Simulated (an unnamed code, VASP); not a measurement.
## Cross-check of Al2O3 (Corundum) between VASP and the unnamed code

Wanted: the spread between two codes on one cell, functional and k mesh. The cell is taken from a series of VASP runs on this material, whose earlier steps may have relaxed, scaled or displaced it; both programs get it as it stands.

Calculated with the unnamed code; plane waves, with VASP 6.6.1 beside it; relaxation of cell and atoms at LDA and zone-centre phonons at LDA.

**1. Starting point**

It takes space group R-3c (No. 167, trigonal). Conventional cell: a = 4.735 Å, b = 4.735 Å, c = 12.903 Å, α = 90.00°, β = 90.00°, γ = 120.00°. Nearest to Al lie 6 O at 1.85 to 1.96 Å. Nearest to O lie 4 Al at 1.85 to 1.96 Å. Farther neighbours and most contacts between anions are not listed.

**2. VASP: relaxation of cell and atoms, LDA**

The relaxed volume is the usual yardstick between codes: its relative difference is about their pressure difference at one cell divided by the bulk modulus.

Lines of VASP's logs that name or quote its potential files are left out.

Input file INCAR:

```
SYSTEM = Al2O3
PREC = Accurate
ENCUT = 520
EDIFF = 1E-07
NELM = 100
ISMEAR = 0
SIGMA = 0.03
LREAL = .FALSE.
ALGO = Normal
GGA = CA
NBANDS = 34
LORBIT = 11
LWAVE = .FALSE.
LCHARG = .FALSE.
KPAR = 16
IBRION = 2
NSW = 50
ISIF = 3
EDIFFG = -0.002
```

Input file POSCAR:

```
Al2O3
1.0
    2.3675317589      1.3668950983      4.3008745291
   -2.3675317589      1.3668950983      4.3008745291
    0.0000000000     -2.7337901966      4.3008745291
Al O
4 6
Direct
    0.1479949731      0.1479949731      0.1479949731
    0.3520050269      0.3520050269      0.3520050269
    0.8520050269      0.8520050269      0.8520050269
    0.6479949731      0.6479949731      0.6479949731
    0.9442605397      0.2500000000      0.5557394603
    0.5557394603      0.9442605397      0.2500000000
    0.2500000000      0.5557394603      0.9442605397
    0.0557394603      0.7500000000      0.4442605397
    0.4442605397      0.0557394603      0.7500000000
    0.7500000000      0.4442605397      0.0557394603
```

Input file KPOINTS:

```
Automatic mesh
0
Gamma
6 6 6
0 0 0
```

PAW data sets: Al and O (LDA family, release 64).

The run is started by

```bash
> mpirun -np 16 vasp_std
```

Numbers of over 12 decimals in the logs are rounded to 6 here.

Log:

```text
[banner, memory and clock lines left out]
running   16 mpi-ranks, on    1 nodes
 distrk:  each k-point on    1 cores,   16 groups
 distr:  one band on    1 cores,    1 groups

 POSCAR found type information on POSCAR AlO
 POSCAR found :  2 types and      10 ions
|                                                                             |
|           W    W    AA    RRRRR   N    N  II  N    N   GGGG   !!!           |
|           W    W   A  A   R    R  NN   N  II  NN   N  G    G  !!!           |
|           W    W  A    A  R    R  N N  N  II  N N  N  G       !!!           |
|           W WW W  AAAAAA  RRRRR   N  N N  II  N  N N  G  GGG   !            |
|           WW  WW  A    A  R   R   N   NN  II  N   NN  G    G                |
|           W    W  A    A  R    R  N    N  II  N    N   GGGG   !!!           |
|                                                                             |
|     For optimal performance we recommend to set                             |
|       NCORE = 2 up to number-of-cores-per-socket                            |
|     NCORE specifies how many cores store one orbital (NPAR=cpu/NCORE).      |
|     This setting can greatly improve the performance of VASP for DFT.       |
|     The default, NCORE=1 might be grossly inefficient on modern             |
|     multi-core architectures or massively parallel machines. Do your        |
|     Unfortunately you need to use the default for GW and RPA                |
|     calculations (for HF NCORE is supported but not extensively tested      |
|     yet).                                                                   |
|                                                                             |

 LDA part: xc-table for (Slater(with rela. corr.)+CA(PZ))
 , standard interpolation
 POSCAR, INCAR and KPOINTS ok, starting setup
 FFT: planning ... GRIDC
 FFT: planning ... GRID_SOFT
 FFT: planning ... GRID
 WAVECAR not read
 entering main loop
       N       E                     dE             d eps       ncg     rms          rms(c)
DAV:   1     0.223298960485E+03    0.22330E+03   -0.25688E+04  2176   0.135E+03
DAV:   2    -0.790426182777E+02   -0.30234E+03   -0.29138E+03  2786   0.294E+02
DAV:   3    -0.914817354067E+02   -0.12439E+02   -0.12398E+02  2796   0.610E+01
DAV:   4    -0.915730854530E+02   -0.91350E-01   -0.91293E-01  2720   0.606E+00
DAV:   5    -0.915739518118E+02   -0.86636E-03   -0.86620E-03  2716   0.586E-01    0.177E+01
DAV:   6    -0.832934826790E+02    0.82805E+01   -0.30041E+01  2638   0.292E+01    0.633E+00
DAV:   7    -0.831909502908E+02    0.10253E+00   -0.92341E-01  2662   0.469E+00    0.320E+00
DAV:   8    -0.831118776168E+02    0.79073E-01   -0.80001E-02  2718   0.210E+00    0.745E-01
DAV:   9    -0.831046276471E+02    0.72500E-02   -0.14559E-02  2798   0.630E-01    0.269E-01
DAV:  10    -0.831046808342E+02   -0.53187E-04   -0.49170E-04  2550   0.137E-01    0.641E-02
DAV:  11    -0.831046637641E+02    0.17070E-04   -0.12582E-04  2686   0.661E-02    0.261E-02
DAV:  12    -0.831046639050E+02   -0.14088E-06   -0.36577E-06  2690   0.130E-02    0.633E-03
DAV:  13    -0.831046635862E+02    0.31878E-06   -0.12207E-06  2670   0.647E-03    0.150E-03
DAV:  14    -0.831046635840E+02    0.22887E-08   -0.42250E-08  1478   0.128E-03
   1 F= -.83104664E+02 E0= -.83104664E+02  d E =-.831047E+02
 curvature:   0.00 expect dE= 0.000E+00 dE for cont linesearch  0.000E+00
 trial: gam= 0.00000 g(F)=  0.153E-06 g(S)=  0.280E-06 ort = 0.000E+00 (trialstep = 0.100E+01)
 search vector abs. value=  0.433E-06
 reached required accuracy - stopping structural energy minimisation
```

Parts of OUTCAR (step 2):

```text
ion  position               nearest neighbor table
   1  0.148  0.148  0.148-   8 1.85   9 1.85  10 1.85   5 1.96   7 1.96   6 1.96   2 2.63   3 2.78
                             3 2.78   3 2.78   2 3.20   2 3.20   2 3.20
   2  0.352  0.352  0.352-  10 1.85   9 1.85   8 1.85   7 1.96   5 1.96   6 1.96   1 2.63   4 2.78
                             4 2.78   4 2.78   1 3.20   1 3.20   1 3.20
   3  0.852  0.852  0.852-   5 1.85   6 1.85   7 1.85   8 1.96  10 1.96   9 1.96   4 2.63   1 2.78
                             1 2.78   1 2.78   4 3.20   4 3.20   4 3.20
   4  0.648  0.648  0.648-   7 1.85   6 1.85   5 1.85  10 1.96   8 1.96   9 1.96   3 2.63   2 2.78
                             2 2.78   2 2.78   3 3.20   3 3.20   3 3.20
   5  0.944  0.250  0.556-   3 1.85   4 1.85   1 1.96   2 1.96
   6  0.556  0.944  0.250-   3 1.85   4 1.85   1 1.96   2 1.96
   7  0.250  0.556  0.944-   4 1.85   3 1.85   2 1.96   1 1.96
   8  0.056  0.750  0.444-   1 1.85   2 1.85   3 1.96   4 1.96
   9  0.444  0.056  0.750-   1 1.85   2 1.85   3 1.96   4 1.96
  10  0.750  0.444  0.056-   2 1.85   1 1.85   4 1.96   3 1.96

  LATTYP: Found a trigonal (rhomboedric) cell.
 ALAT       =     5.0961878453
 COS(alpha) =     0.5683509720

 Subroutine GETGRP returns: Found 12 space group operations
 (whereof  6 operations were pure point group operations)

The static configuration has the point symmetry S_6 .
 The point group associated with its full space group is D_3d.

 Found     32 irreducible k-points:

   k-points           NKPTS =     32   k-points in BZ     NKDIM =     32   number of bands    NBANDS=     34

   dimension x,y,z NGX =    40 NGY =   40 NGZ =   40
   dimension x,y,z NGXF=    80 NGYF=   80 NGZF=   80

   ENCUT  =  520.0 eV  38.22 Ry    6.18 a.u.   9.48  9.48  9.48*2*pi/ulx,y,z

   NELECT =      48.0000    total number of electrons

 k-points in reciprocal lattice and weights: Automatic mesh
   0.00000000  0.00000000  0.00000000       0.005
   0.16666667  0.00000000 -0.00000000       0.028
   0.33333333  0.00000000 -0.00000000       0.028
   0.50000000 -0.00000000  0.00000000       0.014
   0.16666667  0.16666667 -0.00000000       0.028
   0.33333333  0.16666667  0.00000000       0.056
   0.50000000  0.16666667  0.00000000       0.056
  -0.33333333  0.16666667  0.00000000       0.056
  -0.16666667  0.16666667  0.00000000       0.028
[...]
-0.33333333  0.50000000  0.33333333       0.028
   0.50000000  0.50000000  0.50000000       0.005

 average (electrostatic) potential at core
       1 -69.4324       2 -69.4324       3 -69.4324       4 -69.4324       5 -68.0306
       6 -68.0306       7 -68.0306       8 -68.0306       9 -68.0306      10 -68.0306

 E-fermi :   6.2105

 k-point     1 :       0.0000    0.0000    0.0000
  band No.  band energies     occupation
    ...
     20       5.5074      2.00000
     21       5.5074      2.00000
     22       5.9862      2.00000
     23       5.9862      2.00000
     24       6.0288      2.00000
     25      12.4256      0.00000
     26      15.0895      0.00000
     27      16.7805      0.00000
     28      17.5510      0.00000
     29      17.5510      0.00000
    ...

 k-point     2 :       0.1667    0.0000   -0.0000
  band No.  band energies     occupation
    ...
     20       5.1326      2.00000
     21       5.3104      2.00000
     22       5.6739      2.00000
     23       5.9446      2.00000
     24       5.9763      2.00000
     25      13.0413      0.00000
     26      15.5998      0.00000
     27      16.3557      0.00000
     28      17.1015      0.00000
     29      17.2949      0.00000
    ...

 k-point     3 :       0.3333    0.0000   -0.0000
  band No.  band energies     occupation
    ...
     20       4.6424      2.00000
     21       5.1473      2.00000
     22       5.4629      2.00000
     23       5.7898      2.00000
     24       5.8356      2.00000
     25      14.3206      0.00000
     26      15.8288      0.00000
     27      16.0902      0.00000
     28      16.5910      0.00000
     29      16.8620      0.00000
    ...

  Total       -0.0050570     -0.0050570     -0.0026124      0.0000000     -0.0000000     -0.0000000
  in kB       -0.0970202     -0.0970202     -0.0501195      0.0000000     -0.0000000     -0.0000000
  external PRESSURE =      -0.0813866 kB  Pullay stress =       0.0000000 kB

  energy-cutoff  :      520.00
  volume of cell :       83.51
      direct lattice vectors                 reciprocal lattice vectors
     2.367531759  1.366895098  4.300874529     0.211190409  0.121930839  0.077503617
    -2.367531759  1.366895098  4.300874529    -0.211190409  0.121930839  0.077503617
     0.000000000 -2.733790197  4.300874529     0.000000000 -0.243861679  0.077503617

 POSITION                                       TOTAL-FORCE (eV/Angst)
 -----------------------------------------------------------------------------------
      0.00000      0.00000      1.90952         0.000000      0.000000      0.000206
      0.00000      0.00000      4.54179         0.000000      0.000000     -0.000206
      0.00000      0.00000     10.99310         0.000000      0.000000     -0.000206
      0.00000      0.00000      8.36084         0.000000      0.000000      0.000206
      1.64368      0.11315      7.52653        -0.000353     -0.000612     -0.000000
     -0.91984      1.36690      7.52653         0.000707      0.000000      0.000000
     -0.72385     -1.48005      7.52653        -0.000353      0.000612     -0.000000
     -1.64368     -0.11315      5.37609         0.000353      0.000612     -0.000000
      0.91984     -1.36690      5.37609        -0.000707      0.000000     -0.000000
      0.72385      1.48005      5.37609         0.000353     -0.000612     -0.000000
 -----------------------------------------------------------------------------------
    total drift:                                0.000000     -0.000000      0.000000

  FREE ENERGIE OF THE ION-ELECTRON SYSTEM (eV)
  ---------------------------------------------------
  free  energy   TOTEN  =       -83.1046635840 eV

  energy  without entropy=      -83.1046635840  energy(sigma->0) =      -83.10466358

 reached required accuracy - stopping structural energy minimisation

 total charge
# of ion       s       p       d       tot
------------------------------------------
    1        0.321   0.424   0.000   0.745
    2        0.321   0.424   0.000   0.745
    3        0.321   0.424   0.000   0.745
    4        0.321   0.424   0.000   0.745
    5        1.537   3.637   0.000   5.173
    6        1.537   3.637   0.000   5.173
    7        1.537   3.637   0.000   5.173
    8        1.537   3.637   0.000   5.173
    9        1.537   3.637   0.000   5.173
   10        1.537   3.637   0.000   5.173
--------------------------------------------------
tot         10.504  23.517   0.000  34.020

[... 3 further parts left out ...]
```

**3. The unnamed code: relaxation of cell and atoms, LDA**

The unnamed code runs on its default PAW (the set named soft_2) files.

The same cell, functional (in two slightly different forms), mesh and smearing now go to the unnamed code, which takes its cutoff from its data sets.

Input file input.yaml:

```yaml
crystal:
  lattice:
    - [2.3675317589, 1.3668950983, 4.3008745291]
    - [-2.3675317589, 1.3668950983, 4.3008745291]
    - [0.0, -2.7337901966, 4.3008745291]
  atoms:
    - { symbol: Al, position: [0.1479949731, 0.1479949731, 0.1479949731] }
    - { symbol: Al, position: [0.3520050269, 0.3520050269, 0.3520050269] }
    - { symbol: Al, position: [0.8520050269, 0.8520050269, 0.8520050269] }
    - { symbol: Al, position: [0.6479949731, 0.6479949731, 0.6479949731] }
    - { symbol: O, position: [0.9442605397, 0.25, 0.5557394603] }
    - { symbol: O, position: [0.5557394603, 0.9442605397, 0.25] }
    - { symbol: O, position: [0.25, 0.5557394603, 0.9442605397] }
    - { symbol: O, position: [0.0557394603, 0.75, 0.4442605397] }
    - { symbol: O, position: [0.4442605397, 0.0557394603, 0.75] }
    - { symbol: O, position: [0.75, 0.4442605397, 0.0557394603] }
hamiltonian:
  xc: lda
  pseudopotentials: { kind: paw }
kpoints:
  mp_grid: { grid: [6, 6, 6] }
scf:
  occupations: { method: gaussian, width: 0.03 }
relax:
  f_tol: 0.01
  max_steps: 60
  cell: { stress_tol: 0.05 }
output:
  forces: true
  stress: true
```

The run is started by

```bash
> dft run input.yaml --threads 4 --pin off --max-ram 9216MiB --backend cpu --events-out ev --progress --plain --runs-dir out
```

Log:

```text
Engine: dft, x86_64-unknown-linux-gnu
Pseudopotentials: kind: paw
Pseudopotential: Al, paw, valence charge 3, recommended cutoff 420 eV (normal), Al.paw
Pseudopotential: O, paw, valence charge 6, recommended cutoff 420 eV (normal), O.paw
Functional definition: SPW92
  exchange = slater_x
  correlation = pw_c
Crystal: 10 atoms, lattice volume = 83.510 Å³
Basis set: ecut = 420 eV, 1593 PW (Γ)
Bands: 34, of which v1, the nominal top of the filled ones, is band 24 counted from 1 (23 counted from 0)
Symmetry: 12 space group operations
Space group: R-3c (ITA 167), of the structure as read, at distance tolerance 4.4e-5 Å
k-points: 32 of 216
Non-local potential: Al, projectors of the file, l = 0: 2, l = 1: 2, l = 2: 1
Non-local potential: O, projectors of the file, l = 0: 2, l = 1: 2, l = 2: 1
PAW form: soft (Blöchl's): semilocal exchange-correlation on the pseudo side does not see the compensation charge
PAW frozen core: Al, regenerated for the run's functional, and the local potential with it (the file was generated under x = pbe(κ = 0.804, μ = 0.219515), c = pbe(β = 0.066725))
PAW frozen core: O, regenerated for the run's functional, and the local potential with it (the file was generated under x = pbe(κ = 0.804, μ = 0.219515), c = pbe(β = 0.066725))
PAW one-centre angular grid: Al, 110 points (default); XC on 64 Gauss nodes
PAW one-centre angular grid: O, 110 points (default); XC on 64 Gauss nodes
Initial density: superposition of atomic densities (neutral atoms: chi_scale 0, normalization atom), corrected by the library's trained network
Initial wavefunctions: pseudopotential atomic-orbital guess
Functional: x = slater, c = lda
SCF iter   1: F=—  HF=-5399.923423 eV  |F-HF|=—  |Δ(HF+E_count)|=         —  Δρ=1.74e-2  dr2=2.15e-1  ethr=1.77e-3  ⟨swp⟩=7.6  Hψ=5817  notcnv=0  defer=15
preconditioner: auto → Resta (q_TF=auto, 2.488 Å⁻¹)  ε∞=3.6  [insulator: Δε(μ)=6.247 eV  Ē_g=17.416 eV  σ=0.030 eV  W_gap=1.00  n_scr=20 (ndim 8)  ℏωp=28.2 eV  f_vac=0.000  D(μ)=0.00/eV (n_scr^D=0)  ε∞_Penn≈3.6]
SCF iter   2: F=—  HF=-5399.857912 eV  |F-HF|=—  |Δ(HF+E_count)|=   6.55e-2  Δρ=3.98e-3  dr2=5.30e-3  ethr=4.48e-4  ⟨swp⟩=2.5  Hψ=2114  notcnv=0  defer=122
SCF iter   3: F=—  HF=-5399.856438 eV  |F-HF|=—  |Δ(HF+E_count)|=   1.47e-3  Δρ=1.96e-3  dr2=1.61e-3  ethr=1.10e-5  ⟨swp⟩=1.6  Hψ=1058  notcnv=0  defer=122
SCF iter   4: F=—  HF=-5399.855842 eV  |F-HF|=—  |Δ(HF+E_count)|=   5.96e-4  Δρ=1.28e-4  dr2=8.69e-6  ethr=3.34e-6  ⟨swp⟩=2.0  Hψ=1550  notcnv=0  defer=122
SCF iter   5: F=—  HF=-5399.855839 eV  |F-HF|=—  |Δ(HF+E_count)|=   2.95e-6  Δρ=1.80e-5  dr2=1.89e-7  ethr=1.81e-8  ⟨swp⟩=2.1  Hψ=1633  notcnv=0  defer=122
SCF iter   6: F=-5399.855839 eV  HF=-5399.855839 eV  |F-HF|=1.18e-9  |Δ(HF+E_count)|=   5.06e-9  Δρ=2.24e-6  dr2=4.34e-9  ethr=2.08e-10  ⟨swp⟩=4.0  Hψ=3320  notcnv=0
SCF 1 converged in 6 iterations: F = -5399.855839 eV  dr2 = 4.34e-9
  greatest PAW one-centre occupation: 0.854 electrons in one spin orbital (limit 2), on the O atom at site 9 (counted from 0), in its partial waves of l = 0
relax step   1: F+E_penalty+E_count = -5399.85583929 eV  Δ(F+E_penalty+E_count) = +0.000e0 eV  max|allowed force component| = 1.106e-2 eV/Å  Δτ_max = 0.0000 Å  P = -0.863 GPa  Ω = 83.510 Å³  (6 SCF iters, dr2 threshold 1.00e-7 eV, accepted)
[...]
relax step   2: F+E_penalty+E_count = -5399.85723319 eV  Δ(F+E_penalty+E_count) = -1.394e-3 eV  max|allowed force component| = 8.297e-3 eV/Å  Δτ_max = 0.0001 Å  P = -0.489 GPa  Ω = 83.393 Å³  energy of the carried Pulay correction = +8.823e-4 eV  (3 SCF iters, dr2 threshold 1.00e-6 eV, accepted)
[...]
relax step   3: F+E_penalty+E_count = -5399.85864480 eV  Δ(F+E_penalty+E_count) = -1.412e-3 eV  max|allowed force component| = 1.879e-3 eV/Å  Δτ_max = 0.0004 Å  P = +0.014 GPa  Ω = 83.238 Å³  energy of the carried Pulay correction = +2.049e-3 eV  (4 SCF iters, dr2 threshold 6.87e-7 eV, accepted)
[...]
relax step   4: F+E_penalty+E_count = -5399.85628052 eV  Δ(F+E_penalty+E_count) = +2.364e-3 eV  max|allowed force component| = 1.913e-3 eV/Å  Δτ_max = 0.0000 Å  P = -0.029 GPa  Ω = 83.238 Å³  stress off target by 4.79e-2 GPa  SCF on the basis re-selected at this cell (its energy is not comparable with the rows above)  (5 SCF iters)
basis re-selected at this cell: Δ(F+E_penalty+E_count) = +2.364e-3 eV, ΔP = -0.044 GPa vs the last step (what re-selecting the basis moved, of the pressure what is left beyond the Pulay correction that the steps carried, after the strain that the cell walked since its last selection, with what the two solves' SCF thresholds leave and, on support functions, any second-order correction that the steps lacked; it is no m [...]
SCF converged after 5 iterations
Free energy (F): -5399.856281 eV
Harris-Foulkes:  -5399.856281 eV  (|F-HF|=9.09e-13)
Internal energy: -5399.856281 eV  (E = F + TS)
E sigma→0 (E₀):  -5399.856281 eV
Fermi energy:    10.882632 eV
--- Per-component energies (eV) ---
  E_band       = 62.462548
  E_kinetic    = 1180.605854
  E_local      = -1959.386354  (includes V_loc(G=0)·N_el)
  E_nonlocal   = 339.393385
  E_hartree    = 718.931044
  E_xc         = -605.221364
  E_vxc        = -693.435306  (∫ρ·V_xc dr)
  E_paw        = -2661.148253  (= ΣΔE_a)
  E_vpaw       = -242.592608  (= ΣTr[D̂ρ^β])
  E_aug_tail   = 0.015532  (compensation charges beyond the density's cutoff)
  E_ewald      = -2413.850518
  E_core_change = 0.804395  (= ΣΔE_core)
  E_smearing   = -0.000000  (= −TS)
  E_closure    = 0.000000  (closes the sum)
  Σ components = -5399.856281   (vs F -5399.856281, Δ=0.00e0)
--- Forces (eV/Å), atoms counted from 1 ---
  atom   1  Al     0.00000000    -0.00000000    -0.00191300
  atom   2  Al     0.00000000    -0.00000000     0.00191300
  atom   3  Al    -0.00000000     0.00000000     0.00191300
  atom   4  Al    -0.00000000     0.00000000    -0.00191300
  atom   5  O     -0.00049265    -0.00085329     0.00000000
  atom   6  O      0.00098529     0.00000000     0.00000000
  atom   7  O     -0.00049265     0.00085329     0.00000000
  atom   8  O      0.00049265     0.00085329    -0.00000000
  atom   9  O     -0.00098529    -0.00000000    -0.00000000
  atom  10  O      0.00049265    -0.00085329    -0.00000000
  max |Σ_I F_I| component: 6.40e-18 eV/Å
--- Stress (GPa, compression-positive) ---
       -0.047909      -0.000000       0.000000
       -0.000000      -0.047909      -0.000000
        0.000000      -0.000000       0.007628
  P = ⅓ Tr σ = -0.0294 GPa (-0.294 kbar)
--- Relaxed structure (3 steps of the walk, 3 accepted, 1 SCFs on fresh bases) ---
  F+E_penalty+E_count = -5399.85628052 eV   max|allowed force component| = 1.913e-3 eV/Å   (the final SCF, on the basis selected at the relaxed cell)
  cell:  # Å, volume = 83.2375 Å³
    - [2.364742, 1.365285, 4.296956]
    - [-2.364742, 1.365285, 4.296956]
    - [0, -2.730569, 4.296956]
  atoms:
    - { symbol: Al, position: [0.147979, 0.147979, 0.147979] }
    - { symbol: Al, position: [0.352021, 0.352021, 0.352021] }
    - { symbol: Al, position: [0.852021, 0.852021, 0.852021] }
    - { symbol: Al, position: [0.647979, 0.647979, 0.647979] }
    - { symbol: O, position: [0.944150, 0.250000, 0.555850] }
    - { symbol: O, position: [0.555850, 0.944150, 0.250000] }
    - { symbol: O, position: [0.250000, 0.555850, 0.944150] }
    - { symbol: O, position: [0.055850, 0.75, 0.444150] }
    - { symbol: O, position: [0.444150, 0.055850, 0.75] }
    - { symbol: O, position: [0.75, 0.444150, 0.055850] }
```

Elapsed: 2.7 s, on 4 threads of Intel Xeon 6975P-C (Granite Rapids), shared host; peak memory 0.44 GiB; 8.4 s of CPU time.

[end of part 1 of 2]

[Lines on the potential files, build, host, timing and source positions are cut from VASP's logs without a mark.]

[Logs are printed without paths, hosts, clocks, repeated set-up lines and the standing remarks that a program may print on its own settings, such as how far it seeks lower states.]

[Hosts, paths, dates, database ids (printed as entryN), source tags and the programs' standing remarks are cut or masked in the printed files.]
